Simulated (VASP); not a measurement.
# YSe (I4/mmm) in VASP: single point with r2SCAN

Aim: the single point of YSe with r2SCAN.

All numbers are computed with VASP 6.6.1; they aren't measurements. Logs are shortened: lines on timing, memory, paths and dates and some standing lists are left out, and cuts for length are marked.

## Step 1: The cell of the first run

The structure is tetragonal, space group I4/mmm (No. 139). The conventional cell has a = 4.000 Å, b = 4.000 Å, c = 5.940 Å, α = 90.00°, β = 90.00°, γ = 90.00°. Y (site symmetry 4/mmm) has 6 Se at 2.83 to 2.97 Å within 3.7 Å. Se (site symmetry 4/mmm) has 6 Y at 2.83 to 2.97 Å within 3.7 Å.

## Step 2: Single point, r2SCAN

POSCAR reads:

```
YSe
1.0
    0.0000000000      2.8286209221      2.9700519682
    2.8286209221      0.0000000000      2.9700519682
    2.8286209221      2.8286209221      0.0000000000
Y Se
1 1
Direct
    0.0000000000      0.0000000000      0.0000000000
    0.5000000000      0.5000000000      0.5000000000
```

INCAR.step1 reads:

```
PREC = Accurate ; ENCUT = 520
ISMEAR = 0 ; SIGMA = 0.15
LREAL = F ; LASPH = T
NELM = 80 ; NBANDS = 16
GGA = PE ; ALGO = Normal
EDIFF = 1E-4 ; LWAVE = T
LCHARG = F
```

INCAR.step2 reads:

```
PREC = Accurate ; ENCUT = 520
EDIFF = 1E-6 ; ISMEAR = 0
SIGMA = 0.15 ; LREAL = F
LASPH = T ; NELM = 80
ALGO = Normal ; ISIF = 2
LWAVE = F ; LCHARG = F
METAGGA = R2SCAN ; LMIXTAU = T
NBANDS = 16 ; ISTART = 1
```

KPOINTS reads:

```
regular mesh
0
Gamma
  16 16 16
```

Potentials or basis: VASP PAW PBE potentials, release 64 (Y_sv, Se).

Run with:

```sh
$ cat potpaw_PBE.64/Y_sv/POTCAR potpaw_PBE.64/Se/POTCAR > POTCAR
$ cp INCAR.step1 INCAR
$ mpirun -np 1 vasp_std > vasp.out
$ cp INCAR.step2 INCAR
$ mpirun -np 1 vasp_std > vasp.out
```

OUTCAR:

```text
PREC = Accurate
   ENCUT = 520
   EDIFF = 1E-6
   ISMEAR = 0
   LREAL = F
   LASPH = T
   NELM = 80
   ISIF = 2
   METAGGA = R2SCAN
   ISTART = 1

 ion  position               nearest neighbor table
   1  0.000  0.000  0.000-   2 2.83   2 2.83   2 2.83   2 2.83   2 2.97   2 2.97
   2  0.500  0.500  0.500-   1 2.83   1 2.83   1 2.83   1 2.83   1 2.97   1 2.97

  LATTYP: Found a body centered tetragonal cell.
 ALAT       =     4.0002740708
 C/A-ratio  =     1.4849242405

  Lattice vectors:

 A1 = (  -2.8286209221,   0.0000000000,   2.9700519682)
 A2 = (   2.8286209221,   0.0000000000,   2.9700519682)
 A3 = (   0.0000000000,   2.8286209221,  -2.9700519682)

Analysis of symmetry for initial positions (statically):
=====================================================================
 Subroutine PRICEL returns:
 Original cell was already a primitive cell.

 Routine SETGRP: Setting up the symmetry group for a
 body centered tetragonal supercell.

 Subroutine GETGRP returns: Found 16 space group operations
 (whereof 16 operations were pure point group operations)
 out of a pool of 16 trial point group operations.

The static configuration has the point symmetry D_4h.

Analysis of symmetry for dynamics (positions and initial velocities):
=====================================================================
 Subroutine PRICEL returns:
 Original cell was already a primitive cell.

 Routine SETGRP: Setting up the symmetry group for a
 body centered tetragonal supercell.

 Subroutine GETGRP returns: Found 16 space group operations
 (whereof 16 operations were pure point group operations)
 out of a pool of 16 trial point group operations.

The dynamic configuration has the point symmetry D_4h.

 Subroutine INISYM returns: Found 16 space group operations
 (whereof 16 operations are pure point group operations),
 and found     1 'primitive' translations

----------------------------------------------------------------------------------------

                                     Primitive cell

  volume of cell :      47.5273

  direct lattice vectors                    reciprocal lattice vectors
     0.000000000  2.828620922  2.970051968    -0.176764584  0.176764584  0.168347223
     2.828620922  0.000000000  2.970051968     0.176764584 -0.176764584  0.168347223
     2.828620922  2.828620922  0.000000000     0.176764584  0.176764584 -0.168347223

  length of vectors
     4.101500337  4.101500337  4.000274071     0.301383848  0.301383848  0.301383848

  position of ions in fractional coordinates (direct lattice)
     0.000000000  0.000000000  0.000000000
     0.500000000  0.500000000  0.500000000

  ion indices of the primitive-cell ions
   primitive index   ion index
                 1           1
                 2           2

----------------------------------------------------------------------------------------

 KPOINTS: regular mesh

Automatic generation of k-mesh.
 Grid dimensions read from file:
 generate k-points for:   16   16   16

 Generating k-lattice:

  Cartesian coordinates                     Fractional coordinates (reciprocal lattice)
    -0.011047786  0.011047786  0.010521701     0.062500000  0.000000000  0.000000000
     0.011047786 -0.011047786  0.010521701     0.000000000  0.062500000  0.000000000
     0.011047786  0.011047786 -0.010521701     0.000000000  0.000000000  0.062500000

  Length of vectors
     0.018836490  0.018836490  0.018836490

  Shift w.r.t. Gamma in fractional coordinates (k-lattice)
     0.000000000  0.000000000  0.000000000

 Subroutine IBZKPT returns following result:
 ===========================================

 Found    349 irreducible k-points:

 Following reciprocal coordinates:
            Coordinates               Weight
  0.000000  0.000000  0.000000      1.000000
  0.062500  0.000000  0.000000      8.000000
  0.125000  0.000000  0.000000      8.000000
  0.187500 -0.000000  0.000000      8.000000
  0.250000  0.000000  0.000000      8.000000
  0.312500  0.000000  0.000000      8.000000
[... 16 lines left out ...]
 -0.125000  0.062500  0.000000      8.000000
 -0.062500  0.062500  0.000000      4.000000
 [... further k-points ...]
   k-points           NKPTS =    349   k-points in BZ     NKDIM =    349   number of bands    NBANDS=     16
   number of dos      NEDOS =    301   number of ions     NIONS =      2
   total plane-waves  NPLWV =  30720
   dimension x,y,z NGX =    32 NGY =   32 NGZ =   30
   dimension x,y,z NGXF=    64 NGYF=   64 NGZF=   60
   ions per type =               1   1
   NGX,Y,Z   is equivalent  to a cutoff of  12.97, 12.97, 12.47 a.u.
   NGXF,Y,Z  is equivalent  to a cutoff of  25.94, 25.94, 24.94 a.u.
 SYSTEM =  unknown system
   PREC   = accura    normal or accurate (medium, high low for compatibility)
   ISTART =      1    job   : 0-new  1-cont  2-samecut
   ICHARG =      0    charge: 1-file 2-atom 10-const
   ISPIN  =      1    spin polarized calculation?
   LNONCOLLINEAR =      F non collinear calculations
   LSORBIT =      F    spin-orbit coupling
   LASPH  =      T    aspherical Exc in radial PAW
   ENCUT  =  520.0 eV  38.22 Ry    6.18 a.u.   7.63  7.63  7.44*2*pi/ulx,y,z
   NELM   =     80;   NELMIN=  2; NELMDL=  0     # of ELM steps
   EDIFF  = 0.1E-05   stopping-criterion for ELM
   LREAL  =      F    real-space projection
   EDIFFG = 0.1E-04   stopping-criterion for IOM
   NSW    =      0    number of steps for IOM
   IBRION =     -1    ionic relax: 0-MD 1-quasi-New 2-CG
   NFREE  =      0    steps in history (QN), initial steepest desc. (CG)
   ISIF   =      2    stress and relaxation
   ISYM   =      2    0-nonsym 1-usesym 2-fastsym
   POTIM  = 0.5000    time-step for ionic-motion
   TEBEG  =    0.0;   TEEND  =   0.0 temperature during run
   PSTRESS=    0.0 pullay stress
   NELECT =      17.0000    total number of electrons
   NUPDOWN=      -1.0000    fix difference up-down
   EMIN   =  10.00;   EMAX   =-10.00  energy-range for DOS
   EFERMI =   0.00;   METHOD = LEGACY
   ISMEAR =     0;   SIGMA  =   0.15  broadening in eV -4-tet -1-fermi 0-gaus
   EFERMI_NEDOS =   21; number of points for ismear=-14 and -15
   IALGO  =     38    algorithm
   IMIX   =      4    mixing-type and parameters
     AMIX     =   0.40;   BMIX     =  1.00
     AMIX_MAG =   1.60;   BMIX_MAG =  1.00
  volume/ion in A,a.u.               =      23.76       160.37
  Fermi-wavevector in a.u.,A,eV,Ry     =   1.162099  2.196050 18.374329  1.350475
  Thomas-Fermi vector in A             =   2.298664
   LORBIT       =      0    0 simple, 1 ext, 2 COOP (PROOUT), +10 PAW based schemes
   METAGGA = R2SCAN    functional components
   LHFCALC =     F    Hartree Fock is set to
   AEXX    =    0.0000 exact exchange contribution
   IVDW    =     0    specifies the selected vdW correction
   LEPSILON=     F    determine dielectric tensor
   LRPA    =     F    only Hartree local field effects (RPA)
 non-spin polarized calculation
 Gauss-broadening in eV      SIGMA  =   0.15
  energy-cutoff  :      520.00
  volume of cell :       47.53
 maximum number of plane-waves:      1299
   NGX = 15   NGY = 15   NGZ = 15

 number of electron      17.0000001 magnetization

 Free energy of the ion-electron system (eV)
  ---------------------------------------------------
  ext. energy  EPLUGINS =         0.00000000
  ---------------------------------------------------
  free energy    TOTEN  =       -38.59197319 eV

  energy without entropy =      -38.58088071  energy(sigma->0) =      -38.58642695

 E-fermi :   6.2299     XC(G=0): -10.6611

 val. band max:        6.2195941917   @ k =   0.1250   0.0000   0.0625
 cond. band min:       6.2308916319   @ k =  -0.1875   0.0625   0.1875
 fundamental gap:      0.0112974402
 Fermi energy:         6.2298699320

 k-point     1 :       0.0000    0.0000    0.0000
  band No.  band energies     occupation
      1     -39.2261      2.00000
      2     -18.5435      2.00000
      3     -18.5336      2.00000
      4     -18.5336      2.00000
      5      -9.8249      2.00000
      6       2.6191      2.00000
[... 8 lines left out ...]
     15      12.7427      0.00000
     16      18.0477      0.00000

 k-point     2 :       0.0625    0.0000    0.0000
  band No.  band energies     occupation
      1     -39.2255      2.00000
      2     -18.5499      2.00000
      3     -18.5398      2.00000
      4     -18.5338      2.00000
      5      -9.7879      2.00000
      6       2.4180      2.00000
[... 8 lines left out ...]
     15      12.9039      0.00000
     16      17.5270      0.00000

 k-point     3 :       0.1250    0.0000    0.0000
  band No.  band energies     occupation
      1     -39.2237      2.00000
      2     -18.5807      2.00000
      3     -18.5445      2.00000
      4     -18.5344      2.00000
      5      -9.6810      2.00000
      6       1.8291      2.00000
[... 8 lines left out ...]
     15      13.3295      0.00000
     16      16.5767      0.00000

 k-point     4 :       0.1875   -0.0000    0.0000
  band No.  band energies     occupation
      1     -39.2211      2.00000
      2     -18.6284      2.00000
      3     -18.5491      2.00000
      4     -18.5352      2.00000
      5      -9.5172      2.00000
      6       1.1134      2.00000
[... 8 lines left out ...]
     15      13.7493      0.00000
     16      15.8345      0.00000
[... 324 lines left out ...]
 k-point    22 :      -0.1875    0.0625    0.0000
  band No.  band energies     occupation
      1     -39.2194      2.00000
      2     -18.6554      2.00000
      3     -18.5596      2.00000
      4     -18.5312      2.00000
      5      -9.4079      2.00000
      6       0.7430      2.00000
[... 8 lines left out ...]
     15      13.8338      0.00000
     16      15.4186      0.00000

 k-point    23 :      -0.1250    0.0625    0.0000
  band No.  band energies     occupation
      1     -39.2223      2.00000
      2     -18.6047      2.00000
      3     -18.5539      2.00000
      4     -18.5311      2.00000
      5      -9.5863      2.00000
      6       1.4154      2.00000
[... 8 lines left out ...]
     15      13.6109      0.00000
     16      16.3407      0.00000

 k-point    24 :      -0.0625    0.0625    0.0000
  band No.  band energies     occupation
      1     -39.2244      2.00000
      2     -18.5656      2.00000
      3     -18.5488      2.00000
      4     -18.5321      2.00000
      5      -9.7184      2.00000
      6       2.0409      2.00000
[... 8 lines left out ...]
     15      13.1695      0.00000
     16      17.0459      0.00000

 [... further k-points ...]

------------------------ aborting loop because EDIFF is reached ----------------------------------------

  FORCE on cell =-STRESS in cart. coord.  units (eV):
  Direction    XX          YY          ZZ          XY          YZ          ZX
  --------------------------------------------------------------------------------------
  -------------------------------------------------------------------------------------
  Total        1.1205307      1.1205307     -1.3926332      0.0000000      0.0000000     -0.0000000
  in kB       37.7738121     37.7738121    -46.9465623      0.0000000      0.0000000     -0.0000000
  external PRESSURE =       9.5336873 kB  Pullay stress =       0.0000000 kB

 VOLUME and BASIS-vectors are now :
 -----------------------------------------------------------------------------
  energy-cutoff  :      520.00
  volume of cell :       47.53
      direct lattice vectors                 reciprocal lattice vectors
     0.000000000  2.828620922  2.970051968    -0.176764584  0.176764584  0.168347223
     2.828620922  0.000000000  2.970051968     0.176764584 -0.176764584  0.168347223
     2.828620922  2.828620922  0.000000000     0.176764584  0.176764584 -0.168347223

 POSITION                                       TOTAL-FORCE (eV/Angst)
 -----------------------------------------------------------------------------------
      0.00000      0.00000      0.00000         0.000000     -0.000000      0.000000
      2.82862      2.82862      2.97005        -0.000000      0.000000      0.000000
 -----------------------------------------------------------------------------------
    total drift:                                0.000000     -0.000000     -0.000000

  FREE ENERGIE OF THE ION-ELECTRON SYSTEM (eV)
  ---------------------------------------------------
  free  energy   TOTEN  =       -38.5919731931 eV

  energy  without entropy=      -38.5808807108  energy(sigma->0) =      -38.58642695
```

Run time: 7.2 min. Hardware: 1 thread of Intel Xeon 6975P-C (Granite Rapids), shared host; peak memory 0.44 GiB.

What came out:

| Item | Value |
| --- | --- |
| Free energy | -38.5920 eV |
| Pressure | 1.0 GPa |
| Band gap on the k mesh | zero (an odd number of electrons rules out a gap without spin polarisation) |

Stress tensor (GPa, compression positive):
```
 3.78  0.00  0.00
 0.00  3.78  0.00
 0.00  0.00 -4.69
```

Caveat: the stress differs along the axes, from -5 to 4 GPa; the PAW data sets were made with another functional, which shifts forces and pressure a little; an odd number of electrons without spin polarisation forces a metal; a magnetic or distorted state may lie lower.
